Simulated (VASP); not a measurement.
Input of a VASP 6.6.1 run:

File INCAR:

```
PREC = Accurate ; ENCUT = 520
EDIFF = 1E-6 ; ISMEAR = -1
SIGMA = 0.05 ; LREAL = Auto
LASPH = T ; NELM = 100
ALGO = Fast ; ISIF = 2
LWAVE = F ; LCHARG = T
GGA = PE ; LELF = T
LVHAR = T ; NBANDS = 116
```

The input KPOINTS:

```
regular mesh
0
Gamma
  1 1 1
```

POSCAR

```
Rb4Be8B4O12F7
1.0
   -4.5618050000     -2.6337600000      6.9578660000
    4.5618050000     -2.6337600000      6.9578660000
    0.0000000000      5.2675190000      6.9578660000
Rb Be B O F
4 8 4 12 7
Direct
    0.0087325474     -0.0103169297      0.0017137323
    0.4800883701      0.5017903060      0.0135989603
    0.4946664740      0.0146810297      0.4896800717
    0.0114265250      0.4889787220      0.4929165559
    0.1979905996      0.1851886495      0.2175221729
    0.8303431476      0.8130254411      0.7683766217
    0.6707340262      0.6665032448      0.1705095008
    0.3016059595      0.3016059595      0.8167061996
    0.6666794632      0.2064230516      0.6980976204
    0.2963719463      0.8051398572      0.3073397035
    0.1938367569      0.7023196930      0.6950067027
    0.8037585870      0.3096559237      0.3111458358
    0.4870580758      0.5034331729      0.5047948059
   -0.0044541809      0.0101453033      0.5020938796
    0.0156938072      0.5037681550     -0.0035997711
    0.4860291487     -0.0068678515      0.0188505932
    0.4928008443      0.6491205467      0.3379288965
    0.6379073815      0.3561329523      0.5046519376
    0.3383779229      0.5093409518      0.6575558747
   -0.0045588540      0.1645847196      0.3445397584
    0.1373005430      0.8469319280      0.5003175333
    0.8428653706      0.0171615100      0.6543886025
    0.0070587122      0.6478357730      0.8491729976
    0.1607347670      0.3481824987      0.0183133535
    0.8629569864      0.5074617383      0.1566874311
    0.4867769936      0.1295499750      0.8529741073
    0.6496736724      0.8538033974      0.0217175804
    0.3383438653     -0.0062784936      0.1762082858
    0.2902561791      0.2545027876      0.2765560744
    0.7369322720      0.7126217195      0.7508045667
    0.2257919051      0.2448413822      0.7336727455
    0.7925177898      0.2605134626      0.7424617911
    0.2244977603      0.7495969261      0.2147180905
    0.2994999604      0.7480504793      0.7671726378
    0.7524340950      0.2605235465      0.1858725745
```

Potentials or basis: VASP PAW PBE potentials, release 64 (Rb_sv, Be, B, O, F).

Launch:

```sh
$ cat potpaw_PBE.64/Rb_sv/POTCAR potpaw_PBE.64/Be/POTCAR potpaw_PBE.64/B/POTCAR potpaw_PBE.64/O/POTCAR potpaw_PBE.64/F/POTCAR > POTCAR
$ mpirun -np 1 vasp_gam > vasp.out
```

Predict the band gap on the k mesh.

none (metal or under the smearing width).

Estimate the pressure.

-2.7 GPa.

Predict the largest force.

2.958 eV/Å.

Stress tensor (GPa, compression positive):
```
-2.72 -0.41  0.39
-0.41 -4.24 -0.04
 0.39 -0.04 -1.08
```

Caveat: an odd number of electrons without spin polarisation forces a metal; a magnetic or distorted state may lie lower.

Cost: the PBE single point behind this (35 atoms in its input) took 3.1 min of wall time on one MPI rank of Intel Xeon Platinum 8488C (Sapphire Rapids). The host was shared with other jobs.
